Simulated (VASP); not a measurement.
# TaF3 (Pm-3m) in VASP: a series of runs

One crystal, TaF3, is run at these levels: PBE; tasks: single point.

Program: VASP 6.6.1. These are calculated values, not measurements. Logs are shortened: lines on timing, memory, paths and dates and some standing lists are left out, and cuts for length are marked.

## (1) The crystal as given

It takes space group Pm-3m (No. 221, cubic). Conventional cell: a = 3.965 Å, b = 3.965 Å, c = 3.965 Å, α = 90.00°, β = 90.00°, γ = 90.00°. Ta (site symmetry m-3m) is surrounded by 6 F at 1.98 Å. Around F (site symmetry 4/mmm) lie 2 Ta at 1.98 Å.

## (2) Single point, PBE

Input file INCAR:

```
SYSTEM = TaF3
ALGO = Normal ; EDIFF = 1E-7
ENCUT = 520 ; GGA = PE
ISIF = 2 ; ISMEAR = -1
LASPH = .True. ; LCHARG = .False.
LREAL = .False. ; LWAVE = .False.
NBANDS = 24 ; NELM = 100
PREC = Accurate ; SIGMA = 0.15
```

Input file KPOINTS:

```
k-points
0
Gamma
  6 6 6
  0 0 0
```

Input file POSCAR:

```
TaF3
1.0
    3.9651654672      0.0000000000      0.0000000000
    0.0000000000      3.9651654672      0.0000000000
    0.0000000000      0.0000000000      3.9651654672
Ta F
1 3
Direct
    0.0000000000      0.0000000000      0.0000000000
    0.5000000000      0.0000000000      0.0000000000
    0.0000000000      0.5000000000      0.0000000000
    0.0000000000      0.0000000000      0.5000000000
```

Potentials or basis: VASP PAW PBE potentials, release 64 (Ta_pv, F).

Command:

```bash
$ cat potpaw_PBE.64/Ta_pv/POTCAR potpaw_PBE.64/F/POTCAR > POTCAR
$ mpirun -np 1 vasp_std > vasp.out
```

OUTCAR:

```text
SYSTEM = TaF3
   EDIFF = 1E-7
   ENCUT = 520
   GGA = PE
   ISIF = 2
   ISMEAR = -1
   LASPH = .True.
   LREAL = .False.
   NELM = 100
   PREC = Accurate

 ion  position               nearest neighbor table
   1  0.000  0.000  0.000-   2 1.98   3 1.98   4 1.98   4 1.98   3 1.98   2 1.98
   2  0.500  0.000  0.000-   1 1.98   1 1.98
   3  0.000  0.500  0.000-   1 1.98   1 1.98
   4  0.000  0.000  0.500-   1 1.98   1 1.98

  LATTYP: Found a simple cubic cell.
 ALAT       =     3.9651654672

  Lattice vectors:

 A1 = (   3.9651654672,   0.0000000000,   0.0000000000)
 A2 = (   0.0000000000,   3.9651654672,   0.0000000000)
 A3 = (   0.0000000000,   0.0000000000,   3.9651654672)

Analysis of symmetry for initial positions (statically):
=====================================================================
 Subroutine PRICEL returns:
 Original cell was already a primitive cell.

 Routine SETGRP: Setting up the symmetry group for a
 simple cubic supercell.

 Subroutine GETGRP returns: Found 48 space group operations
 (whereof 48 operations were pure point group operations)
 out of a pool of 48 trial point group operations.

The static configuration has the point symmetry O_h .

Analysis of symmetry for dynamics (positions and initial velocities):
=====================================================================
 Subroutine PRICEL returns:
 Original cell was already a primitive cell.

 Routine SETGRP: Setting up the symmetry group for a
 simple cubic supercell.

 Subroutine GETGRP returns: Found 48 space group operations
 (whereof 48 operations were pure point group operations)
 out of a pool of 48 trial point group operations.

The dynamic configuration has the point symmetry O_h .

 Subroutine INISYM returns: Found 48 space group operations
 (whereof 48 operations are pure point group operations),
 and found     1 'primitive' translations

----------------------------------------------------------------------------------------

                                     Primitive cell

  volume of cell :      62.3425

  direct lattice vectors                    reciprocal lattice vectors
     3.965165467  0.000000000  0.000000000     0.252196285  0.000000000  0.000000000
     0.000000000  3.965165467  0.000000000     0.000000000  0.252196285  0.000000000
     0.000000000  0.000000000  3.965165467     0.000000000  0.000000000  0.252196285

[... 80 lines left out ...]
   ENCUT  =  520.0 eV  38.22 Ry    6.18 a.u.   7.37  7.37  7.37*2*pi/ulx,y,z
   NELM   =    100;   NELMIN=  2; NELMDL= -5     # of ELM steps
   EDIFF  = 0.1E-06   stopping-criterion for ELM
   LREAL  =      F    real-space projection
   EDIFFG = 0.1E-05   stopping-criterion for IOM
   NSW    =      0    number of steps for IOM
   IBRION =     -1    ionic relax: 0-MD 1-quasi-New 2-CG
   NFREE  =      0    steps in history (QN), initial steepest desc. (CG)
   ISIF   =      2    stress and relaxation
   ISYM   =      2    0-nonsym 1-usesym 2-fastsym
   POTIM  = 0.5000    time-step for ionic-motion
   TEBEG  =    0.0;   TEEND  =   0.0 temperature during run
   PSTRESS=    0.0 pullay stress
   NELECT =      32.0000    total number of electrons
   NUPDOWN=      -1.0000    fix difference up-down
   EMIN   =  10.00;   EMAX   =-10.00  energy-range for DOS
   EFERMI =   0.00;   METHOD = LEGACY
   ISMEAR =    -1;   SIGMA  =   0.15  broadening in eV -4-tet -1-fermi 0-gaus
   EFERMI_NEDOS =   21; number of points for ismear=-14 and -15
   IALGO  =     38    algorithm
   IMIX   =      4    mixing-type and parameters
     AMIX     =   0.40;   BMIX     =  1.00
     AMIX_MAG =   1.60;   BMIX_MAG =  1.00
  volume/ion in A,a.u.               =      15.59       105.18
  Fermi-wavevector in a.u.,A,eV,Ry     =   1.310781  2.477017 23.376811  1.718147
  Thomas-Fermi vector in A             =   2.441288
   LORBIT       =      0    0 simple, 1 ext, 2 COOP (PROOUT), +10 PAW based schemes
   GGA     = PE    functional components
   LHFCALC =     F    Hartree Fock is set to
   AEXX    =    0.0000 exact exchange contribution
   IVDW    =     0    specifies the selected vdW correction
   LEPSILON=     F    determine dielectric tensor
   LRPA    =     F    only Hartree local field effects (RPA)
 non-spin polarized calculation
  energy-cutoff  :      520.00
  volume of cell :       62.34
 maximum number of plane-waves:      1743
 NGX is ok and might be reduce to    30
   NGX = 15   NGY = 15   NGZ = 15

 number of electron      31.9999961 magnetization

 Free energy of the ion-electron system (eV)
  ---------------------------------------------------
  ext. energy  EPLUGINS =         0.00000000
  ---------------------------------------------------
  free energy    TOTEN  =       -26.51896154 eV

  energy without entropy =      -26.31626793  energy(sigma->0) =      -26.41761473

 E-fermi :   4.4494     XC(G=0):  -8.8101

 val. band max:        4.4401446905   @ k =   0.3333   0.1667   0.0000
 cond. band min:       4.4661009209   @ k =   0.3333   0.3333   0.0000
 fundamental gap:      0.0259562304
 Fermi energy:         4.4493659346

 k-point     1 :       0.0000    0.0000    0.0000
  band No.  band energies     occupation
      1     -32.5516      2.00000
      2     -32.5516      2.00000
      3     -32.5516      2.00000
      4     -24.2037      2.00000
      5     -23.8867      2.00000
      6     -23.8867      2.00000
[... 529 lines left out ...]
     23      11.9747      0.00000
     24      11.9747      0.00000

------------------------ aborting loop because EDIFF is reached ----------------------------------------

  FORCE on cell =-STRESS in cart. coord.  units (eV):
  Direction    XX          YY          ZZ          XY          YZ          ZX
  --------------------------------------------------------------------------------------
  -------------------------------------------------------------------------------------
  Total        6.5515543      6.5515543      6.5515543      0.0000000      0.0000000      0.0000000
  in kB      168.3724302    168.3724302    168.3724302      0.0000000      0.0000000      0.0000000
  external PRESSURE =     168.3724302 kB  Pullay stress =       0.0000000 kB

 VOLUME and BASIS-vectors are now :
 -----------------------------------------------------------------------------
  energy-cutoff  :      520.00
  volume of cell :       62.34
      direct lattice vectors                 reciprocal lattice vectors
     3.965165467  0.000000000  0.000000000     0.252196285  0.000000000  0.000000000
     0.000000000  3.965165467  0.000000000     0.000000000  0.252196285  0.000000000
     0.000000000  0.000000000  3.965165467     0.000000000  0.000000000  0.252196285

 POSITION                                       TOTAL-FORCE (eV/Angst)
 -----------------------------------------------------------------------------------
      0.00000      0.00000      0.00000         0.000000      0.000000      0.000000
      1.98258      0.00000      0.00000         0.000000      0.000000      0.000000
      0.00000      1.98258      0.00000         0.000000      0.000000      0.000000
      0.00000      0.00000      1.98258         0.000000      0.000000      0.000000
 -----------------------------------------------------------------------------------
    total drift:                                0.000000      0.000000      0.000000

  FREE ENERGIE OF THE ION-ELECTRON SYSTEM (eV)
  ---------------------------------------------------
  free  energy   TOTEN  =       -26.5189615357 eV

  energy  without entropy=      -26.3162679291  energy(sigma->0) =      -26.41761473
```

stdout:

```text
POSCAR found type information on POSCAR TaF
 POSCAR found :  2 types and       4 ions
 scaLAPACK will be used
 LDA part: xc-table for (Slater+PW92), standard interpolation
 POSCAR, INCAR and KPOINTS ok, starting setup
 FFT: planning ... GRIDC
 FFT: planning ... GRID_SOFT
 FFT: planning ... GRID
 WAVECAR not read
 entering main loop
```

It took 26 s on 1 thread of AMD EPYC 7R43 (Zen 3), shared host; peak memory 0.14 GiB.

What came out:

```yaml
Free_energy: -26.5190 eV
Pressure: 16.8 GPa
Band_gap_on_the_k_mesh: none (metal or under the smearing width)
```

Levels at points of the mesh, in eV from the Fermi level:
```csv
k point,band 13,band 14,band 15,band 16,band 17,band 18
"(0.00, 0.00, 0.00)",-8.88,-8.88,-8.88,-1.13,-1.13,-1.13
"(0.50, 0.00, 0.00)",-9.00,-8.87,-8.87,-1.05,0.34,0.34
"(0.50, 0.50, 0.00)",-9.23,-9.23,-8.26,0.44,0.44,1.40
"(0.50, 0.50, 0.50)",-8.26,-8.26,-8.26,1.63,1.63,1.63
```

Caveat: so large a pressure means that the cell lies far from this level's equilibrium, or that cutoff or potentials fall short. The run has no spin-orbit coupling, so splittings on Ta are missing.

## (3) Single point, PBE

This run uses another cell than the first one, of 14.84 Å³/atom, 0.952 times its volume.

Input file INCAR:

```
SYSTEM = TaF3
ALGO = Normal
EDIFF = 1E-6
ENCUT = 520
GGA = PE
ISIF = 2
ISMEAR = -1
LASPH = .TRUE.
LCHARG = .TRUE.
LELF = .TRUE.
LREAL = .FALSE.
LVHAR = .TRUE.
LWAVE = .FALSE.
NBANDS = 24
NELM = 100
PREC = Accurate
SIGMA = 0.15
```

Input file KPOINTS:

```
k-points
0
G
  6 6 6
  0 0 0
```

Input file POSCAR:

```
TaF3
1.0
    3.9012000000      0.0000000000      0.0000000000
    0.0000000000      3.9012000000      0.0000000000
    0.0000000000      0.0000000000      3.9012000000
Ta F
1 3
Direct
    0.0000000000      0.0000000000      0.0000000000
    0.5000000000      0.0000000000      0.0000000000
    0.0000000000      0.5000000000      0.0000000000
    0.0000000000      0.0000000000      0.5000000000
```

Potentials or basis: VASP PAW PBE potentials, release 64 (Ta_pv, F).

Command:

```bash
$ cat potpaw_PBE.64/Ta_pv/POTCAR potpaw_PBE.64/F/POTCAR > POTCAR
$ mpirun -np 1 vasp_std > vasp.out
```

OUTCAR:

```text
SYSTEM = TaF3
   EDIFF = 1E-6
   ENCUT = 520
   GGA = PE
   ISIF = 2
   ISMEAR = -1
   LASPH = .TRUE.
   LREAL = .FALSE.
   NELM = 100
   PREC = Accurate

 ion  position               nearest neighbor table
   1  0.000  0.000  0.000-   2 1.95   3 1.95   4 1.95   4 1.95   3 1.95   2 1.95
   2  0.500  0.000  0.000-   1 1.95   1 1.95
   3  0.000  0.500  0.000-   1 1.95   1 1.95
   4  0.000  0.000  0.500-   1 1.95   1 1.95

  LATTYP: Found a simple cubic cell.
 ALAT       =     3.9012000000

  Lattice vectors:

 A1 = (   3.9012000000,   0.0000000000,   0.0000000000)
 A2 = (   0.0000000000,   3.9012000000,   0.0000000000)
 A3 = (   0.0000000000,   0.0000000000,   3.9012000000)

Analysis of symmetry for initial positions (statically):
=====================================================================
 Subroutine PRICEL returns:
 Original cell was already a primitive cell.

 Routine SETGRP: Setting up the symmetry group for a
 simple cubic supercell.

 Subroutine GETGRP returns: Found 48 space group operations
 (whereof 48 operations were pure point group operations)
[... 163 lines left out ...]

 E-fermi :   4.9643     XC(G=0):  -9.0429

 val. band max:        4.9526333417   @ k =   0.3333   0.1667   0.0000
 cond. band min:       4.9815138654   @ k =   0.3333   0.3333   0.0000
 fundamental gap:      0.0288805237
 Fermi energy:         4.9642788140

 k-point     1 :       0.0000    0.0000    0.0000
  band No.  band energies     occupation
      1     -32.0983      2.00000
      2     -32.0983      2.00000
      3     -32.0983      2.00000
      4     -24.1262      2.00000
      5     -23.7972      2.00000
      6     -23.7972      2.00000
[... 529 lines left out ...]
     23      12.6539      0.00000
     24      12.6539      0.00000

------------------------ aborting loop because EDIFF is reached ----------------------------------------

  FORCE on cell =-STRESS in cart. coord.  units (eV):
  Direction    XX          YY          ZZ          XY          YZ          ZX
  --------------------------------------------------------------------------------------
  -------------------------------------------------------------------------------------
  Total        9.7558686      9.7558686      9.7558686     -0.0000000     -0.0000000      0.0000000
  in kB      263.2581829    263.2581829    263.2581829     -0.0000000     -0.0000000      0.0000000
  external PRESSURE =     263.2581829 kB  Pullay stress =       0.0000000 kB

 VOLUME and BASIS-vectors are now :
 -----------------------------------------------------------------------------
  energy-cutoff  :      520.00
  volume of cell :       59.37
      direct lattice vectors                 reciprocal lattice vectors
     3.901200000  0.000000000  0.000000000     0.256331385  0.000000000  0.000000000
     0.000000000  3.901200000  0.000000000     0.000000000  0.256331385  0.000000000
     0.000000000  0.000000000  3.901200000     0.000000000  0.000000000  0.256331385

 POSITION                                       TOTAL-FORCE (eV/Angst)
 -----------------------------------------------------------------------------------
      0.00000      0.00000      0.00000         0.000000      0.000000      0.000000
      1.95060      0.00000      0.00000         0.000000      0.000000      0.000000
      0.00000      1.95060      0.00000         0.000000      0.000000      0.000000
      0.00000      0.00000      1.95060         0.000000      0.000000      0.000000
 -----------------------------------------------------------------------------------
    total drift:                                0.000000      0.000000      0.000000

  FREE ENERGIE OF THE ION-ELECTRON SYSTEM (eV)
  ---------------------------------------------------
  free  energy   TOTEN  =       -26.1162464097 eV

  energy  without entropy=      -25.9284491201  energy(sigma->0) =      -26.02234776
```

stdout:

```text
POSCAR found type information on POSCAR TaF
 POSCAR found :  2 types and       4 ions
 scaLAPACK will be used
 LDA part: xc-table for (Slater+PW92), standard interpolation
 POSCAR, INCAR and KPOINTS ok, starting setup
 FFT: planning ... GRIDC
 FFT: planning ... GRID_SOFT
 FFT: planning ... GRID
 WAVECAR not read
 entering main loop
```

It took 30 s on 1 thread of AMD EPYC 7R43 (Zen 3), shared host; peak memory 0.14 GiB.

Results:

| Quantity | Value |
| --- | --- |
| Free energy | -26.1162 eV |
| Pressure | 26.3 GPa |
| Band gap on the k mesh | none (metal or under the smearing width) |

Caveat: so large a pressure means that the cell lies far from this level's equilibrium, or that cutoff or potentials fall short.

## (4) Single point, PBE

This run uses another cell than the first one, of 14.47 Å³/atom, 0.929 times its volume.

Input file INCAR:

```
SYSTEM = TaF3
ALGO     = Normal         ! electronic algorithm
EDIFF    = 1E-6           ! SCF threshold, eV
ENCUT    = 520            ! plane-wave cutoff, eV
GGA      = PE             ! functional
ISIF     = 2              ! what is computed and relaxed
ISMEAR   = -1             ! smearing method
LASPH    = .True.         ! aspherical terms in the spheres
LCHARG   = .False.        ! write CHGCAR
LREAL    = .False.        ! projectors in reciprocal space
LWAVE    = .False.        ! write WAVECAR
NBANDS   = 24             ! bands
NELM     = 100            ! most SCF steps
PREC     = Accurate       ! precision mode
SIGMA    = 0.15           ! smearing width, eV
```

Input file KPOINTS:

```
k-points
0
Gamma
  6 6 6
  0 0 0
```

Input file POSCAR:

```
TaF3
1.0
    3.8684152567      0.0000000000      0.0000000000
    0.0000000000      3.8684152567      0.0000000000
    0.0000000000      0.0000000000      3.8684152567
Ta F
1 3
Direct
    0.0000000000      0.0000000000      0.0000000000
    0.5000000000      0.0000000000      0.0000000000
    0.0000000000      0.5000000000      0.0000000000
    0.0000000000      0.0000000000      0.5000000000
```

Command:

```bash
$ cat potpaw_PBE.64/Ta_pv/POTCAR potpaw_PBE.64/F/POTCAR > POTCAR
$ mpirun -np 1 vasp_std > vasp.out
```

Wall time 23 s (1 thread of AMD EPYC 7R43 (Zen 3), shared host); peak memory 0.14 GiB.

Results (log left out):

| Property | Result |
| --- | --- |
| Free energy | -25.8430 eV |
| Pressure | 32.0 GPa |
| Band gap on the k mesh | none (metal or under the smearing width) |

Levels at points of the mesh, in eV from the Fermi level:
```tsv
k point	band 12	band 13	band 14	band 15	band 16	band 17	band 18	band 19
(0.00, 0.00, 0.00)	-9.42	-9.35	-9.35	-9.35	-1.30	-1.30	-1.30	-0.56
(0.50, 0.00, 0.00)	-10.06	-9.57	-9.37	-9.37	-1.21	0.39	0.39	2.32
(0.50, 0.50, 0.00)	-9.81	-9.81	-9.81	-8.73	0.50	0.50	1.56	3.51
(0.50, 0.50, 0.50)	-11.61	-8.72	-8.72	-8.72	1.87	1.87	1.87	3.53
```

Caveat: the pressure on the cell as given is tens of GPa. Spin-orbit coupling is left out, which matters for the levels of Ta.

## (5) Overview

```csv
cell,gap on the mesh (eV),pressure (GPa)
"Pm-3m, 15.59 Å³/atom",none,16.8
"Pm-3m, 14.84 Å³/atom",none,26.3
"Pm-3m, 14.47 Å³/atom",none,32.0
```

Alike in all rows: task single point; level PBE; potentials or basis VASP PAW PBE potentials, release 64 (Ta_pv, F); no spin polarisation; k mesh 6 × 6 × 6; cutoff (eV) 520; smearing fermi-dirac 0.15 eV.

Every run on the cell as given and a fine mesh finds a metal.

Caveats: so large a pressure means that the cell lies far from this level's equilibrium, or that cutoff or potentials fall short (some runs); the pressure on the cell as given is tens of GPa (some runs).

Total energies depend on the potentials used, so only differences within one code and one set of settings carry meaning.
